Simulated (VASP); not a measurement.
# Mg3Fe (Pmm2) in VASP: further runs, part 2 of 2

VASP 6.6.1. The steps go on from the part before.

## 5. Single point, r2SCAN, collinear spin, random start

The input, INCAR:

```
PREC = Accurate ; ENCUT = 520
EDIFF = 1E-7 ; ISMEAR = -1
SIGMA = 0.05 ; LREAL = False
LASPH = True ; NELM = 120
ALGO = Normal ; ISIF = 2
LWAVE = False ; LCHARG = True
ISPIN = 2 ; MAGMOM = -2.13 -2.09 0 0 0 0 0 0
LORBIT = 11 ; LMAXMIX = 4
METAGGA = R2SCAN ; LMIXTAU = True
LELF = True ; LVHAR = True
```

The input, KPOINTS:

```
Automatic mesh
0
Gamma
  7 5 2
```

The input, POSCAR:

```
Mg3Fe
1.0
    2.9333910000      0.0000000000      0.0000000000
    0.0000000000      4.6695680000      0.0000000000
    0.0000000000      0.0000000000     10.2976440000
Fe Mg
2 6
Direct
    0.0000000000      0.0000000000      0.0794065000
    0.0000000000      0.0000000000      0.5794065000
    0.0000000000      0.5000000000      0.4289205000
    0.0000000000      0.5000000000      0.9289205000
    0.5000000000      0.5000000000      0.1600870000
    0.5000000000      0.5000000000      0.6600870000
    0.5000000000      0.0000000000      0.3315865000
    0.5000000000      0.0000000000      0.8315865000
```

Launch:

```console
$ cat potpaw_PBE.64/Fe/POTCAR potpaw_PBE.64/Mg/POTCAR > POTCAR
$ mpirun -np 1 vasp_std > vasp.out
```

Run time: 9.6 min. Hardware: 1 thread of AMD EPYC 9R45 (Zen 5), shared host; peak memory 0.36 GiB.

It converged, with:

```yaml
Free_energy: -51.6594 eV
Pressure: 3.6 GPa
Largest_force: 0.287 eV/Å
Band_gap_on_the_k_mesh: none (metal or under the smearing width)
Net_moment: -5.21 μB per cell
Site_moments: Fe -2.82; Mg -0.01, +0.03 μB
Valence_electrons_inside_the_program's_atomic_spheres: Fe 6.83; Mg 0.41, 0.40, 0.39
```

Forces in eV/Å, atoms in the order of the input:
```
Fe   0.000  0.000  0.115
Fe   0.000  0.000  0.115
Mg   0.000  0.000 -0.287
Mg   0.000  0.000 -0.287
Mg   0.000  0.000  0.232
Mg   0.000  0.000  0.232
Mg   0.000  0.000 -0.060
Mg   0.000  0.000 -0.060
```

Stress tensor (GPa, compression positive):
```
2.46 0.00 0.00
0.00 4.81 0.00
0.00 0.00 3.65
```

Levels at points of the mesh, in eV from the Fermi level:
Spin up:
| k point | band 7 | band 8 | band 9 | band 10 | band 11 | band 12 | band 13 | band 14 | band 15 | band 16 |
| --- | --- | --- | --- | --- | --- | --- | --- | --- | --- | --- |
| (0.00, 0.00, 0.00) | -1.60 | -1.49 | -0.98 | -0.72 | -0.07 | 0.08 | 0.47 | 1.25 | 1.78 | 1.79 |
| (0.00, 0.00, 0.50) | -1.29 | -1.29 | -0.91 | -0.91 | 0.27 | 0.27 | 0.98 | 0.98 | 1.78 | 1.78 |
Spin down:
| k point | band 13 | band 14 | band 15 | band 16 | band 17 | band 18 | band 19 | band 20 |
| --- | --- | --- | --- | --- | --- | --- | --- | --- |
| (0.00, 0.00, 0.00) | -2.65 | -1.96 | -1.35 | -1.28 | 0.12 | 0.71 | 0.96 | 0.99 |
| (0.00, 0.00, 0.50) | -2.65 | -2.65 | -0.83 | -0.83 | 0.49 | 0.49 | 1.69 | 1.69 |

Caveat: the PAW data sets were made with another functional, which shifts forces and pressure a little.

## 6. Single point, PBE, collinear spin, ferromagnetic start

The input, INCAR:

```
PREC = Accurate
ENCUT = 520
EDIFF = 1E-7
ISMEAR = 0
SIGMA = 0.1
LREAL = F
LASPH = T
NELM = 120
ALGO = Normal
ISIF = 2
LWAVE = F
LCHARG = F
ISPIN = 2
MAGMOM = 3 0 0 0
LORBIT = 11
LMAXMIX = 4
GGA = PE
```

The input, KPOINTS:

```
Automatic mesh
0
Gamma
  9 6 5
```

The input, POSCAR:

```
Mg3Fe
2.9334
    0.999996931888      0.000000000000      0.000000000000
    0.000000000000      1.591862003136      0.000000000000
    0.000000000000      0.000000000000      1.755240335447
Fe Mg
1 3
Direct
    0.0000000000      0.0000000000      0.1588130000
    0.0000000000      0.5000000000      0.8578410000
    0.5000000000      0.5000000000      0.3201740000
    0.5000000000      0.0000000000      0.6631730000
```

Potentials or basis: VASP PAW PBE potentials, release 64 (Fe, Mg).

Launch:

```console
$ cat potpaw_PBE.64/Fe/POTCAR potpaw_PBE.64/Mg/POTCAR > POTCAR
$ mpirun -np 1 vasp_std > vasp.out
```

OUTCAR:

```text
PREC = Accurate
   ENCUT = 520
   EDIFF = 1E-7
   ISMEAR = 0
   LREAL = F
   LASPH = T
   NELM = 120
   ISIF = 2
   ISPIN = 2
   LORBIT = 11
   GGA = PE

 ion  position               nearest neighbor table
   1  0.000  0.000  0.159-   2 2.80   2 2.80   3 2.88   3 2.88   3 2.88   3 2.88   4 2.94   4 2.94
                             4 2.98   4 2.98
   2  0.000  0.500  0.858-   3 2.80   3 2.80   1 2.80   1 2.80   4 2.93   4 2.93   4 2.93   4 2.93
                             3 3.13   3 3.13
   3  0.500  0.500  0.320-   2 2.80   2 2.80   1 2.88   1 2.88   1 2.88   1 2.88   4 2.93   4 2.93
                             2 3.13   2 3.13
   4  0.500  0.000  0.663-   3 2.93   3 2.93   2 2.93   2 2.93   2 2.93   2 2.93   1 2.94   1 2.94
                             1 2.98   1 2.98

  LATTYP: Found a simple orthorhombic cell.
 ALAT       =     2.9333910000
 B/A-ratio  =     1.5918668872
 C/A-ratio  =     1.7552457207

  Lattice vectors:

 A1 = (   2.9333910000,   0.0000000000,   0.0000000000)
 A2 = (   0.0000000000,   4.6695680000,   0.0000000000)
 A3 = (   0.0000000000,   0.0000000000,   5.1488220000)

Analysis of symmetry for initial positions (statically):
=====================================================================
 Subroutine PRICEL returns:
 Original cell was already a primitive cell.

 Routine SETGRP: Setting up the symmetry group for a
 simple orthorhombic supercell.

 Subroutine GETGRP returns: Found  4 space group operations
 (whereof  4 operations were pure point group operations)
 out of a pool of  8 trial point group operations.

The static configuration has the point symmetry C_2v.

Analysis of symmetry for dynamics (positions and initial velocities):
=====================================================================
 Subroutine PRICEL returns:
 Original cell was already a primitive cell.

 Routine SETGRP: Setting up the symmetry group for a
 simple orthorhombic supercell.

 Subroutine GETGRP returns: Found  4 space group operations
 (whereof  4 operations were pure point group operations)
 out of a pool of  8 trial point group operations.

The dynamic configuration has the point symmetry C_2v.

Analysis of structural, dynamic, and magnetic symmetry:
=====================================================================
 Subroutine PRICEL returns:
 Original cell was already a primitive cell.

 Routine SETGRP: Setting up the symmetry group for a
 simple orthorhombic supercell.

 Subroutine GETGRP returns: Found  4 space group operations
 (whereof  4 operations were pure point group operations)
 out of a pool of  8 trial point group operations.

The overall configuration has the point symmetry C_2v.

 Subroutine INISYM returns: Found  4 space group operations
 (whereof  4 operations are pure point group operations),
 and found     1 'primitive' translations

----------------------------------------------------------------------------------------

                                     Primitive cell

  volume of cell :      70.5269

  direct lattice vectors                    reciprocal lattice vectors
     2.933391000  0.000000000  0.000000000     0.340902389  0.000000000  0.000000000
     0.000000000  4.669568000  0.000000000     0.000000000  0.214152573  0.000000000
     0.000000000  0.000000000  5.148822000     0.000000000  0.000000000  0.194219183

  length of vectors
     2.933391000  4.669568000  5.148822000     0.340902389  0.214152573  0.194219183

  position of ions in fractional coordinates (direct lattice)
     0.000000000  0.000000000  0.158813000
     0.000000000  0.500000000  0.857841000
[... 109 lines left out ...]
   IVDW    =     0    specifies the selected vdW correction
   LEPSILON=     F    determine dielectric tensor
   LRPA    =     F    only Hartree local field effects (RPA)
 spin polarized calculation
 Gauss-broadening in eV      SIGMA  =   0.10
  energy-cutoff  :      520.00
  volume of cell :       70.53
 maximum number of plane-waves:      1923
 NGX is ok and might be reduce to    24
   NGX = 11   NGY = 17   NGZ = 19

 number of electron      13.9999998 magnetization       2.3056716

 Free energy of the ion-electron system (eV)
  ---------------------------------------------------
  ext. energy  EPLUGINS =         0.00000000
  ---------------------------------------------------
  free energy    TOTEN  =       -11.77338558 eV

  energy without entropy =      -11.76153589  energy(sigma->0) =      -11.76746073

 E-fermi :   3.5194     XC(G=0):  -9.6908

 val. band max:        3.5165535051   @ k =   0.1111   0.5000   0.0000
 cond. band min:       3.5212506321   @ k =   0.2222   0.0000   0.2000
 fundamental gap:      0.0046971270
 Fermi energy:         3.5193862841

 spin component 1

 k-point     1 :       0.0000    0.0000    0.0000
  band No.  band energies     occupation
      1      -3.9412      1.00000
      2       0.4165      1.00000
      3       1.0537      1.00000
      4       1.1780      1.00000
      5       1.7445      1.00000
      6       1.8406      1.00000
      7       1.8748      1.00000
      8       2.4354      1.00000
      9       2.5382      1.00000
     10       4.6168      0.00000
     11       7.4298      0.00000
     12       8.6159      0.00000
     13       8.9511      0.00000
[... 356 lines left out ...]
      2       0.6327      1.00000
      3       1.0717      1.00000
      4       1.2747      1.00000
      5       1.3447      1.00000
      6       1.8064      1.00000
      7       2.3574      1.00000
      8       4.2773      0.00000
      9       4.7870      0.00000
     10       5.7641      0.00000
     11       6.3131      0.00000
     12       7.8564      0.00000
     13       7.9207      0.00000

 [... further k-points ...]

 spin component 2

 k-point     1 :       0.0000    0.0000    0.0000
  band No.  band energies     occupation
      1      -3.9335      1.00000
      2       0.9268      1.00000
      3       1.6599      1.00000
      4       2.1544      1.00000
      5       2.3649      1.00000
      6       3.3753      0.97920
      7       3.6097      0.10069
      8       4.6138      0.00000
      9       4.6221      0.00000
     10       5.5387      0.00000
     11       7.4859      0.00000
     12       8.6158      0.00000
     13       9.2923      0.00000
[... 356 lines left out ...]
      2       1.2093      1.00000
      3       2.8010      1.00000
      4       2.8454      1.00000
      5       2.9802      1.00000
      6       3.6520      0.03037
      7       3.8872      0.00000
      8       4.8894      0.00000
      9       5.3068      0.00000
     10       6.2028      0.00000
     11       6.6718      0.00000
     12       8.1114      0.00000
     13       8.1216      0.00000

 [... further k-points ...]

------------------------ aborting loop because EDIFF is reached ----------------------------------------

  FORCE on cell =-STRESS in cart. coord.  units (eV):
  Direction    XX          YY          ZZ          XY          YZ          ZX
  --------------------------------------------------------------------------------------
  -------------------------------------------------------------------------------------
  Total        0.8782908      1.8284219      1.2846289      0.0000000      0.0000000      0.0000000
  in kB       19.9523648     41.5367460     29.1832558      0.0000000      0.0000000      0.0000000
  external PRESSURE =      30.2241222 kB  Pullay stress =       0.0000000 kB

 VOLUME and BASIS-vectors are now :
 -----------------------------------------------------------------------------
  energy-cutoff  :      520.00
  volume of cell :       70.53
      direct lattice vectors                 reciprocal lattice vectors
     2.933391000  0.000000000  0.000000000     0.340902389  0.000000000  0.000000000
     0.000000000  4.669568000  0.000000000     0.000000000  0.214152573  0.000000000
     0.000000000  0.000000000  5.148822000     0.000000000  0.000000000  0.194219183

 POSITION                                       TOTAL-FORCE (eV/Angst)
 -----------------------------------------------------------------------------------
      0.00000      0.00000      0.81770         0.000000      0.000000      0.071241
      0.00000      2.33478      4.41687         0.000000      0.000000     -0.165998
      1.46670      2.33478      1.64852         0.000000      0.000000      0.154017
      1.46670      0.00000      3.41456         0.000000      0.000000     -0.059260
 -----------------------------------------------------------------------------------
    total drift:                                0.000000      0.000000     -0.001099

  FREE ENERGIE OF THE ION-ELECTRON SYSTEM (eV)
  ---------------------------------------------------
  free  energy   TOTEN  =       -11.7733855796 eV

  energy  without entropy=      -11.7615358878  energy(sigma->0) =      -11.76746073

 total charge

# of ion       s       p       d       tot
------------------------------------------
    1        0.385   0.300   6.165   6.850
    2        0.229   0.167   0.021   0.417
    3        0.218   0.166   0.021   0.405
    4        0.212   0.165   0.019   0.395
--------------------------------------------------
tot          1.044   0.798   6.226   8.068

 magnetization (x)

# of ion       s       p       d       tot
------------------------------------------
    1        0.018  -0.001   2.434   2.451
    2       -0.001   0.003  -0.001   0.001
    3       -0.009  -0.010  -0.001  -0.020
    4       -0.009  -0.014  -0.001  -0.023
--------------------------------------------------
tot         -0.001  -0.022   2.431   2.408
```

OSZICAR:

```text
N       E                     dE             d eps       ncg     rms          rms(c)
DAV:   1     0.373829507488E+02    0.37383E+02   -0.48790E+03  3120   0.915E+02
DAV:   2    -0.113638408719E+02   -0.48747E+02   -0.42984E+02  3160   0.156E+02
DAV:   3    -0.132879801555E+02   -0.19241E+01   -0.18316E+01  4145   0.350E+01
DAV:   4    -0.133212621856E+02   -0.33282E-01   -0.33197E-01  3410   0.403E+00
DAV:   5    -0.133219329576E+02   -0.67077E-03   -0.67070E-03  4229   0.668E-01    0.133E+01
DAV:   6    -0.261644517275E+02   -0.12843E+02   -0.92664E+01  3738   0.132E+02    0.443E+01
DAV:   7    -0.119665187716E+02    0.14198E+02   -0.34807E+01  3898   0.810E+01    0.547E+00
DAV:   8    -0.117663973995E+02    0.20012E+00   -0.18365E+00  4460   0.139E+01    0.210E+00
DAV:   9    -0.117692884896E+02   -0.28911E-02   -0.20132E-01  4205   0.532E+00    0.110E+00
DAV:  10    -0.117734256842E+02   -0.41372E-02   -0.25266E-02  4385   0.165E+00    0.491E-01
DAV:  11    -0.117738240768E+02   -0.39839E-03   -0.24351E-03  4110   0.502E-01    0.320E-01
DAV:  12    -0.117733867565E+02    0.43732E-03   -0.32729E-03  4407   0.686E-01    0.185E-01
DAV:  13    -0.117734257236E+02   -0.38967E-04   -0.32108E-04  4284   0.171E-01    0.961E-02
DAV:  14    -0.117734087048E+02    0.17019E-04   -0.95265E-05  4509   0.129E-01    0.590E-02
DAV:  15    -0.117733856451E+02    0.23060E-04   -0.79329E-05  4544   0.102E-01    0.125E-02
DAV:  16    -0.117733855354E+02    0.10971E-06   -0.62680E-06  3687   0.246E-02    0.363E-03
DAV:  17    -0.117733855796E+02   -0.44276E-07   -0.40415E-07  2993   0.599E-03
   1 F= -.11773386E+02 E0= -.11767461E+02  d E =-.118497E-01  mag=     2.3059
```

It took 3.4 min on 1 thread of Intel Xeon Platinum 8375C at 2.90GHz (Ice Lake), shared host; peak memory 0.27 GiB.

What came out:

```yaml
Free_energy: -11.7734 eV
Pressure: 3.0 GPa
Largest_force: 0.166 eV/Å
Band_gap_on_the_k_mesh: none (metal or under the smearing width)
Net_moment: 2.31 μB per cell
Site_moments: Fe +2.45; Mg +0.00, -0.02 μB
Valence_electrons_inside_the_program's_atomic_spheres: Fe 6.85; Mg 0.42, 0.41, 0.40
```

Forces on the atoms (eV/Å):
```
Fe   0.000  0.000  0.071
Mg   0.000  0.000 -0.166
Mg   0.000  0.000  0.154
Mg   0.000  0.000 -0.059
```

Stress tensor (GPa, compression positive):
```
2.00 0.00 0.00
0.00 4.15 0.00
0.00 0.00 2.92
```

## 7. Summary

```csv
level,spin,k mesh,smearing,supercell matrix,gap on the mesh (eV),pressure (GPa),moment (μB),largest force (eV/Å)
r2SCAN,"collinear, ferromagnetic start",7 × 5 × 2,fermi-dirac 0.05 eV,"[1, 0, 0, 0, 1, 0, 0, 0, 2]",none,3.6,5.21,0.29
r2SCAN,"collinear, antiferromagnetic start",7 × 5 × 2,fermi-dirac 0.05 eV,"[1, 0, 0, 0, 1, 0, 0, 0, 2]",none,3.7,0.00,0.27
r2SCAN,"collinear, ferrimagnetic start",7 × 5 × 2,fermi-dirac 0.05 eV,"[1, 0, 0, 0, 1, 0, 0, 0, 2]",none,3.8,0.00,0.27
r2SCAN,"collinear, random start",7 × 5 × 2,fermi-dirac 0.05 eV,"[1, 0, 0, 0, 1, 0, 0, 0, 2]",none,3.6,5.21,0.29
PBE,"collinear, ferromagnetic start",9 × 6 × 5,gaussian 0.1 eV,-,none,3.0,2.31,0.17
```

Alike in all rows: task single point; potentials or basis VASP PAW PBE potentials, release 64 (Fe, Mg); cell as given; cutoff (eV) 520.

Every run on the cell as given and a fine mesh finds a metal. The pressure there spans 3.0 GPa (PBE) to 3.8 GPa (r2SCAN); a positive pressure means that this level wants a larger cell, a negative one a smaller.

Caveats: the PAW data sets were made with another functional, which shifts forces and pressure a little (some runs).

Total energies depend on the potentials used, so only differences within one code and one set of settings carry meaning.
